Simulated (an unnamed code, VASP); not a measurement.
## CaF2 (Fluorite) in two plane-wave programs

Aim: how closely do two programs agree when they are given the same cell, functional and k mesh? The cell comes out of the VASP series on this material, whose earlier steps may have relaxed, scaled or displaced it; both programs get it as it stands.

Calculated with the unnamed code; plane waves, with VASP 6.6.1 beside it; zone-centre phonons at LDA.

### 1. Set-up

It takes space group Fm-3m (No. 225, cubic). The conventional cell has a = 5.338 Å, b = 5.338 Å, c = 5.338 Å, α = 90.00°, β = 90.00°, γ = 90.00°. Nearest to Ca lie 8 F at 2.31 Å. Nearest to F lie 4 Ca at 2.31 Å. Farther neighbours and most contacts between anions are not listed.

### 2. VASP: zone-centre phonons, LDA

Second derivatives magnify differences that forces hide, and they need a tight electronic threshold.

Lines of VASP's logs that name or quote its potential files are left out.

Input file INCAR:

```
SYSTEM = CaF2
PREC = Accurate
ENCUT = 520
EDIFF = 1E-08
NELM = 100
ISMEAR = 0
SIGMA = 0.05
LREAL = .FALSE.
ALGO = Normal
GGA = CA
NBANDS = 18
LORBIT = 11
LWAVE = .FALSE.
LCHARG = .FALSE.
KPAR = 2
IBRION = 8
LEPSILON = .TRUE.
ISIF = 2
```

Input file POSCAR:

```
CaF2
1.0
    0.0000000000      2.6688816037      2.6688816037
    2.6688816037      0.0000000000      2.6688816037
    2.6688816037      2.6688816037      0.0000000000
Ca F
1 2
Direct
    0.0000000000      0.0000000000      0.0000000000
    0.2500000000      0.2500000000      0.2500000000
    0.7500000000      0.7500000000      0.7500000000
```

Input file KPOINTS:

```
Automatic mesh
0
Gamma
7 7 7
0 0 0
```

Potentials, in the order of the species: Ca_sv and F (LDA family, release 64).

Started as:

```
> mpirun -np 2 vasp_std
```

Numbers of over 12 decimals in the logs are rounded to 6 here.

What it wrote:

```text
[banner, memory and clock lines left out]
running    2 mpi-ranks, on    1 nodes
 distrk:  each k-point on    1 cores,    2 groups
 distr:  one band on    1 cores,    1 groups

 POSCAR found type information on POSCAR CaF
 POSCAR found :  2 types and       3 ions
 LDA part: xc-table for (Slater(with rela. corr.)+CA(PZ))
 , standard interpolation
 POSCAR, INCAR and KPOINTS ok, starting setup
 FFT: planning ... GRIDC
 FFT: planning ... GRID_SOFT
 FFT: planning ... GRID
 WAVECAR not read
 entering main loop
       N       E                     dE             d eps       ncg     rms          rms(c)
DAV:   1     0.213720100317E+03    0.21372E+03   -0.13655E+04   720   0.137E+03
DAV:   2    -0.100119319296E+02   -0.22373E+03   -0.21614E+03   906   0.360E+02
DAV:   3    -0.199711094230E+02   -0.99592E+01   -0.99332E+01   790   0.825E+01
DAV:   4    -0.202847844718E+02   -0.31368E+00   -0.31341E+00  1160   0.116E+01
DAV:   5    -0.202873498402E+02   -0.25654E-02   -0.25652E-02   798   0.109E+00    0.770E+00
DAV:   6    -0.190688235264E+02    0.12185E+01   -0.53213E+00   738   0.164E+01    0.303E+00
DAV:   7    -0.190269539410E+02    0.41870E-01   -0.15603E-01   834   0.373E+00    0.165E+00
DAV:   8    -0.190066921643E+02    0.20262E-01   -0.30083E-02   902   0.194E+00    0.172E-01
DAV:   9    -0.190070901534E+02   -0.39799E-03   -0.45017E-03   976   0.519E-01    0.114E-01
DAV:  10    -0.190072294644E+02   -0.13931E-03   -0.39010E-04   838   0.170E-01    0.237E-02
DAV:  11    -0.190072359049E+02   -0.64405E-05   -0.24572E-05   834   0.527E-02    0.101E-02
DAV:  12    -0.190072350838E+02    0.82111E-06   -0.91767E-06  1148   0.280E-02    0.327E-03
DAV:  13    -0.190072351928E+02   -0.10896E-06   -0.11435E-06   810   0.108E-02    0.220E-03
DAV:  14    -0.190072351165E+02    0.76294E-07   -0.41345E-07   804   0.471E-03    0.280E-04
DAV:  15    -0.190072351168E+02   -0.30286E-09   -0.44091E-09   464   0.753E-04
   1 F= -.19007235E+02 E0= -.19007235E+02  d E =-.350942E-20
 Linear response reoptimize wavefunctions to high precision
DAV:   1    -0.190072351167E+02    0.87766E-10   -0.15457E-09   576   0.382E-04
DAV:   2    -0.190072351168E+02   -0.60027E-10   -0.36168E-10   378   0.135E-04
 Linear response G [H, r] |phi>, progress :
  Direction:   1
       N       E                     dE             d eps       ncg     rms
RMM:   1    -0.814378339404E+02   -0.81438E+02    0.54717E+02  1327   0.151E+02
RMM:   2    -0.819576869438E+02   -0.51985E+00   -0.12670E+01  1183   0.296E+01
RMM:   3    -0.827069911381E+02   -0.74930E+00   -0.40960E+00  1524   0.871E+00
RMM:   4    -0.828766203758E+02   -0.16963E+00   -0.78896E-01  1678   0.319E+00
RMM:   5    -0.829101530039E+02   -0.33533E-01   -0.13291E-01  1656   0.117E+00
RMM:   6    -0.829150143770E+02   -0.48614E-02   -0.28105E-02  1686   0.504E-01
RMM:   7    -0.829161061936E+02   -0.10918E-02   -0.59907E-04  1686   0.224E-01
RMM:   8    -0.829161256737E+02   -0.19480E-04   -0.80192E-02  1624   0.104E-01
RMM:   9    -0.829163627112E+02   -0.23704E-03   -0.81204E-02  1613   0.486E-02
RMM:  10    -0.829165115918E+02   -0.14888E-03   -0.14796E-02  1613   0.235E-02
RMM:  11    -0.829164075382E+02    0.10405E-03   -0.14673E-02  1607   0.113E-02
RMM:  12    -0.829164514547E+02   -0.43916E-04   -0.62472E-03  1569   0.549E-03
RMM:  13    -0.829164283592E+02    0.23095E-04   -0.35926E-03  1514   0.268E-03
RMM:  14    -0.829164375656E+02   -0.92065E-05   -0.17546E-03  1426   0.136E-03
RMM:  15    -0.829164315922E+02    0.59735E-05   -0.77130E-04  1323   0.684E-04
RMM:  16    -0.829164339039E+02   -0.23118E-05   -0.45166E-04  1184   0.359E-04
RMM:  17    -0.829164323416E+02    0.15623E-05   -0.16888E-04  1066   0.195E-04
RMM:  18    -0.829164330697E+02   -0.72812E-06   -0.14095E-04   955   0.117E-04
RMM:  19    -0.829164326149E+02    0.45484E-06   -0.45129E-05   837   0.794E-05
RMM:  20    -0.829164327093E+02   -0.94398E-07   -0.36864E-05   763   0.626E-05
RMM:  21    -0.829164327090E+02    0.32040E-09   -0.21566E-07   702   0.549E-05
RMM:  22    -0.829164327252E+02   -0.16292E-07   -0.74763E-07   670   0.508E-05
RMM:  23    -0.829164327341E+02   -0.88813E-08   -0.14272E-08   644   0.485E-05
 Linear response G [H, r] |phi>, progress :
  Direction:   2
       N       E                     dE             d eps       ncg     rms
RMM:   1    -0.805789708040E+02   -0.80579E+02    0.56952E+02  1338   0.151E+02
RMM:   2    -0.809367962681E+02   -0.35783E+00   -0.12552E+01  1195   0.290E+01
RMM:   3    -0.816780239238E+02   -0.74123E+00   -0.39164E+00  1530   0.831E+00
RMM:   4    -0.818341188959E+02   -0.15609E+00   -0.72034E-01  1688   0.310E+00
RMM:   5    -0.818659313021E+02   -0.31812E-01   -0.13189E-01  1671   0.119E+00
RMM:   6    -0.818708521257E+02   -0.49208E-02   -0.27584E-02  1692   0.516E-01
RMM:   7    -0.818719428590E+02   -0.10907E-02   -0.51599E-04  1695   0.231E-01
RMM:   8    -0.818723290860E+02   -0.38623E-03   -0.12135E-01  1635   0.109E-01
[...]
RMM:   8    -0.151352624890E+00    0.33160E-04   -0.26536E-05  3228   0.172E-02    0.314E-03
RMM:   9    -0.151357406930E+00   -0.47820E-05   -0.14747E-05  3333   0.786E-03    0.300E-03
RMM:  10    -0.151354451902E+00    0.29550E-05   -0.87248E-06  3256   0.418E-03    0.524E-03
RMM:  11    -0.151367392484E+00   -0.12941E-04   -0.37411E-06  2955   0.350E-03    0.125E-03
[...]
RMM:  19    -0.151371636547E+00    0.14967E-07   -0.36812E-10  1351   0.488E-05    0.140E-06
 change of polarisation eV/A/(eV/A) component  2 :     0.001     0.285    -0.002
 dielectric tensor                  component  2 :     0.005     2.359    -0.008
 Linear response to external field, progress :
  Direction:   3
       N       E                     dE             d eps       ncg     rms          rms(c)
RMM:   1    -0.150877891156E+00   -0.15088E+00   -0.20700E-01  3044   0.361E+00
RMM:   2    -0.153305954926E+00   -0.24281E-02   -0.23401E-02  2665   0.789E-01    0.683E-01
RMM:   3    -0.146002365095E+00    0.73036E-02   -0.92597E-03  2607   0.703E-01    0.335E-01
RMM:   4    -0.148283986409E+00   -0.22816E-02   -0.46452E-03  2812   0.531E-01    0.101E-01
RMM:   5    -0.150899112133E+00   -0.26151E-02   -0.17937E-03  2967   0.239E-01    0.206E-02
RMM:   6    -0.151295847492E+00   -0.39674E-03   -0.40820E-04  3199   0.892E-02    0.115E-02
RMM:   7    -0.151385732271E+00   -0.89885E-04   -0.69033E-05  3129   0.380E-02    0.327E-03
RMM:   8    -0.151352580806E+00    0.33151E-04   -0.24543E-05  3263   0.176E-02    0.314E-03
RMM:   9    -0.151356936011E+00   -0.43552E-05   -0.10620E-05  3367   0.805E-03    0.312E-03
RMM:  10    -0.151354113515E+00    0.28225E-05   -0.76226E-06  3271   0.435E-03    0.554E-03
RMM:  11    -0.151367619790E+00   -0.13506E-04   -0.34280E-06  2950   0.370E-03    0.118E-03
RMM:  12    -0.151370617499E+00   -0.29977E-05   -0.20910E-06  3220   0.172E-03    0.436E-04
RMM:  13    -0.151371278738E+00   -0.66124E-06   -0.97011E-07  3201   0.631E-04    0.486E-04
RMM:  14    -0.151372294286E+00   -0.10155E-05   -0.43688E-07  2960   0.365E-04    0.436E-04
RMM:  15    -0.151372250451E+00    0.43835E-07   -0.13857E-07  2961   0.168E-04    0.317E-04
RMM:  16    -0.151372076332E+00    0.17412E-06   -0.10476E-07  2642   0.116E-04    0.183E-04
RMM:  17    -0.151371805859E+00    0.27047E-06   -0.14470E-08  2461   0.100E-04    0.647E-05
RMM:  18    -0.151371697884E+00    0.10798E-06   -0.16588E-09  2178   0.706E-05    0.753E-06
 change of polarisation eV/A/(eV/A) component  3 :     0.000    -0.001     0.285
 dielectric tensor                  component  3 :     0.002    -0.005     2.359
 Linear response DOF=           2
 Linear response progress:
  Degree of freedom:   1/  2
       N       E                     dE             d eps       ncg     rms          rms(c)
RMM:   1    -0.439168982768E+00   -0.43917E+00    0.24487E-01  1702   0.943E+00
RMM:   2    -0.403328508338E+00    0.35840E-01   -0.46206E-02  2238   0.194E+00    0.214E-01
RMM:   3    -0.404281866692E+00   -0.95336E-03   -0.20355E-02  2892   0.580E-01    0.156E-01
RMM:   4    -0.404647131205E+00   -0.36526E-03   -0.33915E-03  3134   0.245E-01    0.831E-02
RMM:   5    -0.404396083459E+00    0.25105E-03   -0.37866E-04  2964   0.115E-01    0.109E-02
RMM:   6    -0.404483864258E+00   -0.87781E-04   -0.17872E-04  3279   0.539E-02    0.117E-02
RMM:   7    -0.404473934368E+00    0.99299E-05   -0.35860E-05  3322   0.245E-02    0.807E-03
RMM:   8    -0.404446965772E+00    0.26969E-04   -0.11221E-05  3248   0.123E-02    0.440E-03
RMM:   9    -0.404428958558E+00    0.18007E-04   -0.10260E-05  3153   0.784E-03    0.996E-04
RMM:  10    -0.404428090782E+00    0.86778E-06   -0.61600E-06  3406   0.455E-03    0.576E-04
RMM:  11    -0.404428483279E+00   -0.39250E-06   -0.52901E-06  3354   0.283E-03    0.434E-04
RMM:  12    -0.404426262580E+00    0.22207E-05   -0.62036E-06  3246   0.203E-03    0.656E-05
RMM:  13    -0.404426169633E+00    0.92947E-07   -0.30019E-06  3504   0.143E-03    0.913E-05
RMM:  14    -0.404426521039E+00   -0.35141E-06   -0.29869E-06  3399   0.107E-03    0.974E-05
[...]
RMM:  20    -0.404427584192E+00   -0.64228E-07   -0.76968E-07  3102   0.286E-04    0.469E-05
RMM:  21    -0.404427577511E+00    0.66815E-08   -0.57422E-07  2857   0.234E-04    0.526E-05
RMM:  22    -0.404427614431E+00   -0.36920E-07   -0.52533E-07  2786   0.196E-04    0.544E-05
RMM:  23    -0.404427385345E+00    0.22909E-06   -0.40374E-07  3349   0.183E-04    0.870E-05
RMM:  24    -0.404427278545E+00    0.10680E-06   -0.35412E-07  3144   0.147E-04    0.105E-04
RMM:  25    -0.404427294752E+00   -0.16207E-07   -0.28802E-07  2878   0.117E-04    0.105E-04
RMM:  26    -0.404427303736E+00   -0.89847E-08   -0.25203E-07  2585   0.976E-05    0.107E-04
RMM:  27    -0.404427292756E+00    0.10980E-07   -0.19268E-07  2536   0.828E-05    0.110E-04
 first order change of Fermi-energy  -0.22593E-04
 force on displaced ion       1 direction 1 :  -5.709   0.000   0.000
 Born effective charge ion    1 direction 1 :   2.376   0.000   0.000
 Linear response progress:
  Degree of freedom:   2/  2
       N       E                     dE             d eps       ncg     rms          rms(c)
RMM:   1    -0.535114448634E+00   -0.53511E+00    0.49158E-01  4589   0.450E+00
RMM:   2    -0.522237059310E+00    0.12877E-01   -0.13588E-02  3869   0.892E-01    0.891E-02
RMM:   3    -0.523528119842E+00   -0.12911E-02   -0.14427E-03  4669   0.205E-01    0.460E-02
RMM:   4    -0.525171743286E+00   -0.16436E-02   -0.61141E-04  4514   0.131E-01    0.984E-03
RMM:   5    -0.525317372415E+00   -0.14563E-03   -0.20244E-04  5464   0.505E-02    0.396E-03
RMM:   6    -0.525296024021E+00    0.21348E-04   -0.28606E-05  5589   0.195E-02    0.158E-03
RMM:   7    -0.525283050309E+00    0.12974E-04   -0.47111E-06  5528   0.796E-03    0.495E-04
RMM:   8    -0.525284354951E+00   -0.13046E-05   -0.95027E-07  5684   0.341E-03    0.183E-04
RMM:   9    -0.525285710155E+00   -0.13552E-05   -0.10015E-06  5673   0.151E-03    0.773E-05
RMM:  10    -0.525285262839E+00    0.44732E-06    0.44819E-07  5736   0.710E-04    0.456E-05
RMM:  11    -0.525285254520E+00    0.83183E-08    0.30988E-07  5913   0.340E-04    0.143E-05
RMM:  12    -0.525285280979E+00   -0.26458E-07   -0.23428E-07  5972   0.164E-04    0.682E-06
RMM:  13    -0.525285214153E+00    0.66825E-07    0.40767E-08  5967   0.786E-05    0.719E-06
RMM:  14    -0.525285266839E+00   -0.52685E-07   -0.18902E-08  5945   0.384E-05    0.260E-06
RMM:  15    -0.525285287281E+00   -0.20442E-07    0.88625E-09  6013   0.189E-05    0.630E-07
RMM:  16    -0.525285282422E+00    0.48588E-08    0.36687E-09  5563   0.913E-06    0.136E-06
 first order change of Fermi-energy   0.44438E-04
 force on displaced ion       2 direction 1 :  -5.445  -0.000  -0.000
 Born effective charge ion    2 direction 1 :  -1.189   0.000   0.000
 Born effective charges drift removed
 Linear response finished
```

Hardware: 2 MPI ranks of Intel Xeon Platinum 8259CL at 2.50GHz (Skylake/Cascade Lake), shared host.

[end of part 1 of 2]

[Lines on the potential files, build, host, timing and source positions are cut from VASP's logs without a mark.]

[Logs are printed without paths, hosts, clocks, repeated set-up lines and the standing remarks that a program may print on its own settings, such as how far it seeks lower states.]

[Hosts, paths, dates, database ids (printed as entryN), source tags and the programs' standing remarks are cut or masked in the printed files.]
